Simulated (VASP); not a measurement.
# CeFeAsO (P4/nmm) in VASP: electric field gradients with PBEsol+U

Aim: the electric field gradients of CeFeAsO with PBEsol+U.

All numbers are computed with VASP 6.6.1; they aren't measurements. Logs are shortened: lines on timing, memory, paths and dates and some standing lists are left out, and cuts for length are marked.

### 1 The cell of the first run

The structure is tetragonal, space group P4/nmm (No. 129). The conventional cell has a = 3.974 Å, b = 3.974 Å, c = 8.968 Å, α = 90.00°, β = 90.00°, γ = 90.00°. Ce (site symmetry 4mm) has 4 O at 2.34 Å and 4 As at 3.21 Å within 3.3 Å. Fe (site symmetry -4m2) has 4 As at 2.61 Å and 4 Fe at 2.81 Å within 3.4 Å. Within 3.5 Å of As (site symmetry 4mm) lie 4 Fe at 2.61 Å and 4 Ce at 3.21 Å and 4 O at 3.43 Å. Within 3.1 Å of O (site symmetry -4m2) lie 4 Ce at 2.34 Å and 4 O at 2.81 Å.

### 2 Electric field gradients, PBEsol+U, collinear spin, ferromagnetic start

The input, INCAR:

```
SYSTEM = CeFeAsO
  ALGO = Normal
  EDIFF = 1E-8
  ENCUT = 520
  GGA = PS
  GGA_COMPAT = .FALSE.
  ISIF = 2
  ISMEAR = -1
  ISPIN = 2
  LASPH = .TRUE.
  LCHARG = .FALSE.
  LDAU = .TRUE.
  LDAUJ = 0 0 0 0
  LDAUL = 3 2 -1 -1
  LDAUPRINT = 1
  LDAUTYPE = 2
  LDAUU = 5 4 0 0
  LEFG = .TRUE.
  LMAXMIX = 6
  LORBIT = 11
  LREAL = .FALSE.
  LWAVE = .FALSE.
  MAGMOM = 1 1 4 4 0 0 0 0
  NBANDS = 45
  NELM = 200
  PREC = Accurate
  SIGMA = 0.05
```

The input, KPOINTS:

```
k-points
0
G
  3 3 2
  0 0 0
```

The input, POSCAR:

```
CeFeAsO
1.0
    3.9737190000      0.0000000000      0.0000000000
    0.0000000000      3.9737190000      0.0000000000
    0.0000000000      0.0000000000      8.9677600000
Ce Fe As O
2 2 2 2
Direct
    0.0000000000      0.5000000000      0.8615700000
    0.5000000000      0.0000000000      0.1384300000
    0.0000000000      0.0000000000      0.5000000000
    0.5000000000      0.5000000000      0.5000000000
    0.0000000000      0.5000000000      0.3112860000
    0.5000000000      0.0000000000      0.6887140000
    0.0000000000      0.0000000000      0.0000000000
    0.5000000000      0.5000000000      0.0000000000
```

Potentials or basis: VASP PAW PBE potentials, release 64 (Ce, Fe, As, O).

On the command line:

```bash
cat potpaw_PBE.64/Ce/POTCAR potpaw_PBE.64/Fe/POTCAR potpaw_PBE.64/As/POTCAR potpaw_PBE.64/O/POTCAR > POTCAR
mpirun -np 1 vasp_std > vasp.out
```

OUTCAR:

```text
SYSTEM = CeFeAsO
   EDIFF = 1E-8
   ENCUT = 520
   GGA = PS
   ISIF = 2
   ISMEAR = -1
   ISPIN = 2
   LASPH = .TRUE.
   LORBIT = 11
   LREAL = .FALSE.
   NELM = 200
   PREC = Accurate

 ion  position               nearest neighbor table
   1  0.000  0.500  0.862-   7 2.34   8 2.34   7 2.34   8 2.34
   2  0.500  0.000  0.138-   7 2.34   8 2.34   8 2.34   7 2.34
   3  0.000  0.000  0.500-   5 2.61   6 2.61   5 2.61   6 2.61   4 2.81   4 2.81   4 2.81   4 2.81

   4  0.500  0.500  0.500-   5 2.61   6 2.61   6 2.61   5 2.61   3 2.81   3 2.81   3 2.81   3 2.81

   5  0.000  0.500  0.311-   3 2.61   4 2.61   3 2.61   4 2.61
   6  0.500  0.000  0.689-   3 2.61   4 2.61   4 2.61   3 2.61
   7  0.000  0.000  0.000-   1 2.34   2 2.34   1 2.34   2 2.34
   8  0.500  0.500  0.000-   1 2.34   2 2.34   2 2.34   1 2.34

  LATTYP: Found a simple tetragonal cell.
 ALAT       =     3.9737190000
 C/A-ratio  =     2.2567675268

  Lattice vectors:

 A1 = (   3.9737190000,   0.0000000000,   0.0000000000)
 A2 = (   0.0000000000,   3.9737190000,   0.0000000000)
 A3 = (   0.0000000000,   0.0000000000,   8.9677600000)

Analysis of symmetry for initial positions (statically):
=====================================================================
 Subroutine PRICEL returns:
 Original cell was already a primitive cell.

 Routine SETGRP: Setting up the symmetry group for a
 simple tetragonal supercell.

 Subroutine GETGRP returns: Found 16 space group operations
 (whereof  8 operations were pure point group operations)
 out of a pool of 16 trial point group operations.

The static configuration has the point symmetry D_2d.
 The point group associated with its full space group is D_4h.

Analysis of symmetry for dynamics (positions and initial velocities):
=====================================================================
 Subroutine PRICEL returns:
 Original cell was already a primitive cell.

 Routine SETGRP: Setting up the symmetry group for a
 simple tetragonal supercell.

 Subroutine GETGRP returns: Found 16 space group operations
 (whereof  8 operations were pure point group operations)
 out of a pool of 16 trial point group operations.

The dynamic configuration has the point symmetry D_2d.
 The point group associated with its full space group is D_4h.

Analysis of structural, dynamic, and magnetic symmetry:
=====================================================================
 Subroutine PRICEL returns:
 Original cell was already a primitive cell.

 Routine SETGRP: Setting up the symmetry group for a
 simple tetragonal supercell.

 Subroutine GETGRP returns: Found 16 space group operations
 (whereof  8 operations were pure point group operations)
 out of a pool of 16 trial point group operations.

The overall configuration has the point symmetry D_2d.
 The point group associated with its full space group is D_4h.

 Subroutine INISYM returns: Found 16 space group operations
 (whereof  8 operations are pure point group operations),
 and found     1 'primitive' translations

----------------------------------------------------------------------------------------

                                     Primitive cell

  volume of cell :     141.6049

  direct lattice vectors                    reciprocal lattice vectors
     3.973719000  0.000000000  0.000000000     0.251653426  0.000000000  0.000000000
     0.000000000  3.973719000  0.000000000     0.000000000  0.251653426  0.000000000
     0.000000000  0.000000000  8.967760000     0.000000000  0.000000000  0.111510567

  length of vectors
     3.973719000  3.973719000  8.967760000     0.251653426  0.251653426  0.111510567

  position of ions in fractional coordinates (direct lattice)
     0.000000000  0.500000000  0.861570000
[... 253 lines left out ...]
  o =  0.0838  v =  0.0000  0.0000  0.0000  0.0000  0.0000  0.0000 -0.0000  1.0000  0.0000  0.0000      0.0000  0.0000  0.0000  0.0000  0.0000  0.0000  0.0000  0.0000  0.0000  0.0000
  o =  0.1925  v =  0.0000  0.0000  0.0000  0.0000  0.0000  0.0000  0.4292 -0.0000  0.9032  0.0000      0.0000  0.0000  0.0000  0.0000  0.0000  0.0000  0.0000  0.0000  0.0000  0.0000
  o =  0.1925  v =  0.0000  0.0000  0.0000  0.0000  0.0000  0.0000 -0.9032 -0.0000  0.4292 -0.0000      0.0000  0.0000  0.0000  0.0000  0.0000  0.0000  0.0000  0.0000  0.0000  0.0000
  o =  0.8557  v =  0.0000  0.0000  0.0000  0.0000  0.0000  1.0000  0.0000  0.0000  0.0000  0.0000      0.0000  0.0000  0.0000  0.0000  0.0000  0.0000  0.0000  0.0000  0.0000  0.0000
  o =  0.9368  v =  1.0000  0.0000  0.0000  0.0000  0.0000  0.0000  0.0000  0.0000  0.0000  0.0000      0.0000  0.0000  0.0000  0.0000  0.0000  0.0000  0.0000  0.0000  0.0000  0.0000
  o =  0.9443  v =  0.0000 -0.9832  0.0000 -0.1827  0.0000  0.0000  0.0000  0.0000  0.0000  0.0000      0.0000  0.0000  0.0000  0.0000  0.0000  0.0000  0.0000  0.0000  0.0000  0.0000
  o =  0.9443  v =  0.0000 -0.1827 -0.0000  0.9832  0.0000  0.0000  0.0000  0.0000  0.0000  0.0000      0.0000  0.0000  0.0000  0.0000  0.0000  0.0000  0.0000  0.0000  0.0000  0.0000
  o =  0.9463  v =  0.0000 -0.0000 -0.0000  0.0000 -1.0000  0.0000  0.0000  0.0000  0.0000  0.0000      0.0000  0.0000  0.0000  0.0000  0.0000  0.0000  0.0000  0.0000  0.0000  0.0000
  o =  0.9520  v =  0.0000 -0.0000 -1.0000 -0.0000  0.0000  0.0000  0.0000  0.0000  0.0000  0.0000      0.0000  0.0000  0.0000  0.0000  0.0000  0.0000  0.0000  0.0000  0.0000  0.0000

 number of electron      61.9999994 magnetization       6.7755551

 Free energy of the ion-electron system (eV)
  ---------------------------------------------------
  ext. energy  EPLUGINS =         0.00000000
  ---------------------------------------------------
  free energy    TOTEN  =       -55.95849371 eV

  energy without entropy =      -55.90067917  energy(sigma->0) =      -55.92958644

 E-fermi :   6.5281     XC(G=0): -11.0620

 val. band max:        6.4824555766   @ k =   0.3333   0.0000   0.0000
 cond. band min:       6.5287834606   @ k =   0.3333   0.0000   0.5000
 fundamental gap:      0.0463278839
 Fermi energy:         6.5281212272

 spin component 1

 k-point     1 :       0.0000    0.0000    0.0000
  band No.  band energies     occupation
      1     -29.0033      1.00000
      2     -28.8392      1.00000
      3     -14.0853      1.00000
      4     -12.1133      1.00000
      5     -11.7760      1.00000
      6     -11.7760      1.00000
[... 265 lines left out ...]
     42       8.0051      0.00000
     43       8.1359      0.00000
 Fermi energy:         6.5281212272

 spin component 2

 k-point     1 :       0.0000    0.0000    0.0000
  band No.  band energies     occupation
      1     -28.9992      1.00000
      2     -28.8350      1.00000
      3     -14.1174      1.00000
      4     -12.0965      1.00000
      5     -11.7348      1.00000
      6     -11.7348      1.00000
[... 265 lines left out ...]
     42       8.3308      0.00000
     43       8.3894      0.00000
 [bands above 43 left out]

------------------------ aborting loop because EDIFF is reached ----------------------------------------

  FORCE on cell =-STRESS in cart. coord.  units (eV):
  Direction    XX          YY          ZZ          XY          YZ          ZX
  --------------------------------------------------------------------------------------
  -------------------------------------------------------------------------------------
  Total       -3.7423242     -3.7423242     -4.0577518      0.0000000      0.0000000      0.0000000
  in kB      -42.3422281    -42.3422281    -45.9111084      0.0000000      0.0000000      0.0000000
  external PRESSURE =     -43.5318548 kB  Pullay stress =       0.0000000 kB

 VOLUME and BASIS-vectors are now :
 -----------------------------------------------------------------------------
  energy-cutoff  :      520.00
  volume of cell :      141.60
      direct lattice vectors                 reciprocal lattice vectors
     3.973719000  0.000000000  0.000000000     0.251653426  0.000000000  0.000000000
     0.000000000  3.973719000  0.000000000     0.000000000  0.251653426  0.000000000
     0.000000000  0.000000000  8.967760000     0.000000000  0.000000000  0.111510567

 POSITION                                       TOTAL-FORCE (eV/Angst)
 -----------------------------------------------------------------------------------
      0.00000      1.98686      7.72635         0.000000     -0.000000     -0.388546
      1.98686      0.00000      1.24141        -0.000000     -0.000000      0.388546
      0.00000      0.00000      4.48388         0.000000     -0.000000      0.000000
      1.98686      1.98686      4.48388        -0.000000      0.000000      0.000000
      0.00000      1.98686      2.79154         0.000000     -0.000000      0.401566
      1.98686      0.00000      6.17622        -0.000000     -0.000000     -0.401566
      0.00000      0.00000      0.00000         0.000000     -0.000000      0.000000
      1.98686      1.98686      0.00000         0.000000      0.000000      0.000000
 -----------------------------------------------------------------------------------
    total drift:                                0.000000      0.000000      0.000000

  FREE ENERGIE OF THE ION-ELECTRON SYSTEM (eV)
  ---------------------------------------------------
  free  energy   TOTEN  =       -55.9584937075 eV

  energy  without entropy=      -55.9006791685  energy(sigma->0) =      -55.92958644

 Electric field gradients (V/A^2)
---------------------------------------------------------------------
 ion       V_xx      V_yy      V_zz      V_xy      V_xz      V_yz
---------------------------------------------------------------------
   1     -21.845   -21.845    43.691    -0.000     0.000    -0.000
   2     -21.845   -21.845    43.691     0.000     0.000    -0.000
   3     -82.875   -82.875   165.750     0.000    -0.000    -0.000
   4     -82.875   -82.875   165.750     0.000     0.000    -0.000
   5      -6.697    -6.697    13.394    -0.000    -0.000    -0.000
   6      -6.697    -6.697    13.394     0.000     0.000     0.000
   7      -3.218    -3.218     6.437     0.000    -0.000    -0.000
   8      -3.218    -3.218     6.437    -0.000     0.000    -0.000
---------------------------------------------------------------------

 Electric field gradients after diagonalization (V/A^2)
 (convention: |V_zz| > |V_xx| > |V_yy|)
----------------------------------------------------------------------
 ion       V_xx      V_yy      V_zz     asymmetry (V_yy - V_xx)/ V_zz
----------------------------------------------------------------------
   1     -21.845   -21.845    43.691       0.000
   2     -21.845   -21.845    43.691       0.000
   3     -82.875   -82.875   165.750       0.000
   4     -82.875   -82.875   165.750       0.000
   5      -6.697    -6.697    13.394       0.000
   6      -6.697    -6.697    13.394       0.000
   7      -3.218    -3.218     6.437       0.000
   8      -3.218    -3.218     6.437       0.000
----------------------------------------------------------------------

           NMR quadrupolar parameters

 Cq : quadrupolar parameter    Cq=e*Q*V_zz/h
 eta: asymmetry parameters     (V_yy - V_xx)/ V_zz
 Q  : nuclear electric quadrupole moment in mb (millibarn)
----------------------------------------------------------------------
 ion       Cq(MHz)       eta       Q (mb)
----------------------------------------------------------------------
   1       0.106       0.000       1.000
   2       0.106       0.000       1.000
   3       0.401       0.000       1.000
   4       0.401       0.000       1.000
   5       0.032       0.000       1.000
   6       0.032       0.000       1.000
   7       0.016       0.000       1.000
   8       0.016       0.000       1.000
----------------------------------------------------------------------

 total charge

# of ion       s       p       d       f       tot
--------------------------------------------------
    1        2.009   5.749   0.871   0.869   9.498
    2        2.009   5.749   0.871   0.869   9.498
    3        0.350   0.377   6.107   0.000   6.834
    4        0.350   0.377   6.107   0.000   6.834
    5        1.202   1.594   0.028   0.000   2.823
    6        1.202   1.594   0.028   0.000   2.823
    7        1.565   3.452   0.000   0.000   5.017
    8        1.565   3.452   0.000   0.000   5.017
--------------------------------------------------
tot         10.252  22.345  14.010   1.738  48.344

 magnetization (x)

# of ion       s       p       d       f       tot
--------------------------------------------------
    1       -0.000  -0.002  -0.001   0.014   0.010
    2       -0.000  -0.002  -0.001   0.014   0.010
    3        0.027   0.022   3.317   0.000   3.366
    4        0.027   0.022   3.317   0.000   3.366
    5        0.004   0.008   0.000   0.000   0.012
    6        0.004   0.008   0.000   0.000   0.012
    7        0.000  -0.002   0.000   0.000  -0.002
    8        0.000  -0.002   0.000   0.000  -0.002
--------------------------------------------------
tot          0.061   0.051   6.633   0.027   6.772
```

It took 6.6 min on 1 thread of Intel Xeon Platinum 8259CL at 2.50GHz (Skylake/Cascade Lake), shared host; peak memory 0.33 GiB.

What came out:

- Free energy: -55.9585 eV
- Pressure: -4.4 GPa
- Largest force: 0.402 eV/Å
- Net moment: 6.78 μB per cell
- Site moments: Ce +0.01; Fe +3.37; As +0.01; O -0.00 μB
- Largest electric field gradient by atom: Ce +43.7; Fe +165.8; As +13.4; O +6.4 V/Å²
- Valence electrons inside the program's atomic spheres: Ce 9.50; Fe 6.83; As 2.82; O 5.02

Forces in eV/Å, atoms in the order of the input:
```
Ce   0.000  0.000 -0.389
Ce   0.000  0.000  0.389
Fe   0.000  0.000  0.000
Fe   0.000  0.000  0.000
As   0.000  0.000  0.402
As   0.000  0.000 -0.402
O    0.000  0.000  0.000
O    0.000  0.000  0.000
```

Stress tensor (GPa, compression positive):
```
-4.23  0.00  0.00
 0.00 -4.23  0.00
 0.00  0.00 -4.59
```

Levels at points of the mesh, in eV from the Fermi level:
Spin up:
| k point | band 31 | band 32 | band 33 | band 34 | band 35 | band 36 | band 37 | band 38 |
| --- | --- | --- | --- | --- | --- | --- | --- | --- |
| (0.00, 0.00, 0.00) | -1.44 | -0.69 | -0.30 | -0.27 | 0.27 | 0.27 | 1.18 | 1.25 |
| (0.00, 0.00, 0.50) | -1.28 | -1.28 | -0.33 | -0.25 | 0.02 | 0.02 | 1.18 | 1.37 |
Spin down:
| k point | band 24 | band 25 | band 26 | band 27 | band 28 | band 29 | band 30 | band 31 |
| --- | --- | --- | --- | --- | --- | --- | --- | --- |
| (0.00, 0.00, 0.00) | -1.59 | -1.59 | -0.45 | -0.18 | 0.11 | 0.22 | 0.61 | 0.74 |
| (0.00, 0.00, 0.50) | -1.43 | -1.43 | -0.51 | -0.18 | 0.14 | 0.47 | 0.57 | 0.75 |

Electric field gradients, principal values (V/Å²):
| atom | least | middle | greatest (by size) |
| --- | --- | --- | --- |
| 1 Ce | -21.845 | -21.845 | 43.691 |
| 2 Ce | -21.845 | -21.845 | 43.691 |
| 3 Fe | -82.875 | -82.875 | 165.750 |
| 4 Fe | -82.875 | -82.875 | 165.750 |
| 5 As | -6.697 | -6.697 | 13.394 |
| 6 As | -6.697 | -6.697 | 13.394 |
| 7 O | -3.218 | -3.218 | 6.437 |
| 8 O | -3.218 | -3.218 | 6.437 |

Eigenvalues of the final occupation matrices:
```tsv
site	spin	trace	eigenvalues
site 1 f	1	0.45	0.01 0.01 0.02 0.02 0.02 0.04 0.31
site 1 f	2	0.43	0.01 0.01 0.02 0.02 0.03 0.04 0.30
site 2 f	1	0.45	0.01 0.01 0.02 0.02 0.02 0.04 0.31
site 2 f	2	0.43	0.01 0.01 0.02 0.02 0.03 0.04 0.30
site 3 d	1	4.72	0.94 0.94 0.94 0.95 0.95
site 3 d	2	1.40	0.08 0.08 0.19 0.19 0.86
site 4 d	1	4.72	0.94 0.94 0.94 0.95 0.95
site 4 d	2	1.40	0.08 0.08 0.19 0.19 0.86
```

Caveat: the k points lie up to 0.53 Å⁻¹ apart; the magnetic or orbital state may not be the lowest; without QUAD_EFG the Cq values of the log hold for a quadrupole moment of 1 mb, not for the nuclei; the PAW data sets were made with another functional, which shifts forces and pressure a little; spin-orbit coupling is left out, which moves the levels of the heavy elements; only a ferromagnetic start was run, and an antiferromagnetic order may lie lower in energy.
